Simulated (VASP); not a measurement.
# Si: convergence, molecular dynamics at constant energy

Si, Fd-3m (no. 227), 24 atoms in the cell. LDA, molecular dynamics; PAW potentials Si (LDA set). VASP 6.6.1.

Wanted: spread of the conserved energy within 1 meV/atom; rise of the mean potential energy above the start within 2 meV/atom; mean pressure within 0.5 GPa.

Ensemble: NVE; Temperature set (K): 1400.

POSCAR:
```
Si
1.0
    0.0000000000      5.4437023730      5.4437023730
    5.4437023730      0.0000000000      5.4437023730
    8.1655535595      8.1655535595      0.0000000000
Si
24
Direct
    0.2500000000      0.2500000000      0.1666666667
    0.2500000000      0.2500000000      0.5000000000
    0.2500000000      0.2500000000      0.8333333333
    0.2500000000      0.7500000000      0.1666666667
    0.2500000000      0.7500000000      0.5000000000
    0.2500000000      0.7500000000      0.8333333333
    0.7500000000      0.2500000000      0.1666666667
    0.7500000000      0.2500000000      0.5000000000
    0.7500000000      0.2500000000      0.8333333333
    0.7500000000      0.7500000000      0.1666666667
    0.7500000000      0.7500000000      0.5000000000
    0.7500000000      0.7500000000      0.8333333333
    0.3750000000      0.3750000000      0.2500000000
    0.3750000000      0.3750000000      0.5833333333
    0.3750000000      0.3750000000      0.9166666667
    0.3750000000      0.8750000000      0.2500000000
    0.3750000000      0.8750000000      0.5833333333
    0.3750000000      0.8750000000      0.9166666667
    0.8750000000      0.3750000000      0.2500000000
    0.8750000000      0.3750000000      0.5833333333
    0.8750000000      0.3750000000      0.9166666667
    0.8750000000      0.8750000000      0.2500000000
    0.8750000000      0.8750000000      0.5833333333
    0.8750000000      0.8750000000      0.9166666667
```

The series start from Time step (fs): 1.5; Electronic threshold (eV): 1e-5; Cutoff (eV): 250; k mesh: 2 × 2 × 1; Precision and projection: Accurate, reciprocal space; Electronic algorithm: Normal; Extrapolation between steps: IWAVPR 12, NELMIN 4. Each series keeps the choices made before it, and each single choice may use up half of a tolerance.

## Time step (fs)

| Time step (fs) | Spread of the conserved energy (meV/atom) | Rise of the mean potential energy above the start (meV/atom) | Mean pressure (GPa) | Time (s) |
|---|---|---|---|---|
| 4.5 | 4.9 | 86.0 | -0.60 | 31 |
| 3 | 2.1 | 87.1 | -0.64 | 42 |
| 2.25 | 1.2 | 87.9 | -0.66 | 46 |
| 1.5 | 0.5 | 87.8 | -0.67 | 71 |
| 0.75 (reference) | 0.1 | 88.4 | -0.68 | 111 |

Chosen: 1.5, the loosest value from which every tighter one stays within half of the tolerance.

## Electronic threshold (eV)

| Electronic threshold (eV) | Spread of the conserved energy (meV/atom) | Rise of the mean potential energy above the start (meV/atom) | Mean pressure (GPa) | Time (s) |
|---|---|---|---|---|
| 0.001 | 0.5 | 87.8 | -0.67 | 52 |
| 0.0001 | 0.5 | 87.8 | -0.67 | 63 |
| 1e-5 | 0.5 | 87.8 | -0.67 | 71 |
| 1e-6 | 0.5 | 87.8 | -0.67 | 66 |
| 1e-7 (reference) | 0.5 | 87.8 | -0.67 | 79 |

Chosen: 0.001.

## Cutoff (eV)

| Cutoff (eV) | Spread of the conserved energy (meV/atom) | Rise of the mean potential energy above the start (meV/atom) | Mean pressure (GPa) | Time (s) |
|---|---|---|---|---|
| 190 | 0.5 | 87.8 | -0.62 | 40 |
| 230 | 0.5 | 87.8 | -0.68 | 51 |
| 250 | 0.5 | 87.8 | -0.67 | 52 |
| 290 | 0.5 | 87.9 | -0.60 | 73 |
| 320 | 0.5 | 87.8 | -0.55 | 94 |
| 360 (reference) | 0.5 | 87.8 | -0.50 | 92 |

Chosen: 190.

## k mesh

| k mesh | Spread of the conserved energy (meV/atom) | Rise of the mean potential energy above the start (meV/atom) | Mean pressure (GPa) | Time (s) |
|---|---|---|---|---|
| 1 × 1 × 1 | 0.5 | 83.5 | 1.90 | 21 |
| 2 × 2 × 1 | 0.5 | 87.8 | -0.62 | 40 |
| 3 × 3 × 2 | 0.5 | 87.9 | -1.03 | 180 |
| 4 × 4 × 3 (reference) | 0.5 | 87.9 | -1.08 | 359 |

Chosen: 3 × 3 × 2.

## Precision and projection

| Precision and projection | Spread of the conserved energy (meV/atom) | Rise of the mean potential energy above the start (meV/atom) | Mean pressure (GPa) | Time (s) |
|---|---|---|---|---|
| Accurate, reciprocal space | 0.5 | 87.9 | -1.03 | 180 |
| Accurate, Auto | 0.5 | 87.9 | -1.02 | 283 |
| Normal, Auto | 0.5 | 87.9 | -1.04 | 118 |
| Single, Auto | 0.5 | 87.9 | -1.04 | 210 |
| Low, On | 0.5 | 87.9 | -1.02 | 94 |

Chosen: Low, On, the fastest of those that stay within half of the tolerance.

## Electronic algorithm

| Electronic algorithm | Spread of the conserved energy (meV/atom) | Rise of the mean potential energy above the start (meV/atom) | Mean pressure (GPa) | Time (s) |
|---|---|---|---|---|
| Normal | 0.5 | 87.9 | -1.02 | 94 |
| Fast | 0.5 | 87.9 | -1.02 | 87 |
| VeryFast | 0.6 | 87.8 | -1.02 | 87 |
| All | 0.5 | 87.8 | -1.02 | 104 |

Chosen: Normal; no other choice that stays within half of the tolerance saves 30 % of the time.

## Extrapolation between steps

| Extrapolation between steps | Spread of the conserved energy (meV/atom) | Rise of the mean potential energy above the start (meV/atom) | Mean pressure (GPa) | Time (s) |
|---|---|---|---|---|
| IWAVPR 12, NELMIN 4 | 0.5 | 87.9 | -1.02 | 94 |
| NELMIN 2 | 0.5 | 87.9 | -1.02 | 74 |
| MAXMIX 40 | 0.5 | 87.9 | -1.02 | 97 |
| IWAVPR 11 | 0.6 | 87.7 | -1.03 | 97 |
| IWAVPR 0 | 0.4 | 87.8 | -1.02 | 123 |
| IWAVPR 13 | 0.9 | 88.0 | -1.02 | 96 |

Chosen: NELMIN 2; it saves 20.4 s, which is within the noise of a shared host, so IWAVPR 12, NELMIN 4 would do as well.

## All choices together

| Input | Spread of the conserved energy (meV/atom) | Rise of the mean potential energy above the start (meV/atom) | Mean pressure (GPa) | Time (s) |
|---|---|---|---|---|
| defaults with a 3 fs step (naive) | 1.7 | 84.6 | 1.84 | 14 |
| chosen settings | 0.5 | 87.9 | -1.02 | 74 |
| reference settings throughout | 0.1 | 88.4 | -0.97 | 2567 |

The tolerance is met.

## The input

INCAR:
```
SYSTEM = Si
ALGO = Normal ; ANDERSEN_PROB = 0.0
EDIFF = 0.001 ; ENCUT = 190
GGA = CA ; IBRION = 0
ISIF = 2 ; ISMEAR = 0
ISYM = 0 ; KPAR = 4
LASPH = .True. ; LCHARG = .False.
LREAL = On ; LWAVE = .False.
MDALGO = 1 ; NELM = 60
NSW = 40 ; POTIM = 1.5
PREC = Low ; RANDOM_SEED = 216186 0 0
SIGMA = 0.05 ; TEBEG = 1400
```

KPOINTS:
```
Automatic mesh
0
Gamma
  3 3 2
  0 0 0
```

Commands:
```
cat potpaw_LDA.64/Si/POTCAR > POTCAR
mpirun -np 4 vasp_std > vasp.out
```

Limits: 60 fs of 24 atoms are too short for converged averages.

The chosen input took VASP 6.6.1 74 s on 4 cores (Intel Xeon 6975P-C (Granite Rapids)), a shared host.

## An input that fails: too few electronic steps

It runs to its end, but gives no usable result.

Changed tags against the starting input:
```
- NELMIN = 4
- NELM = 60
+ NELM = 3
```
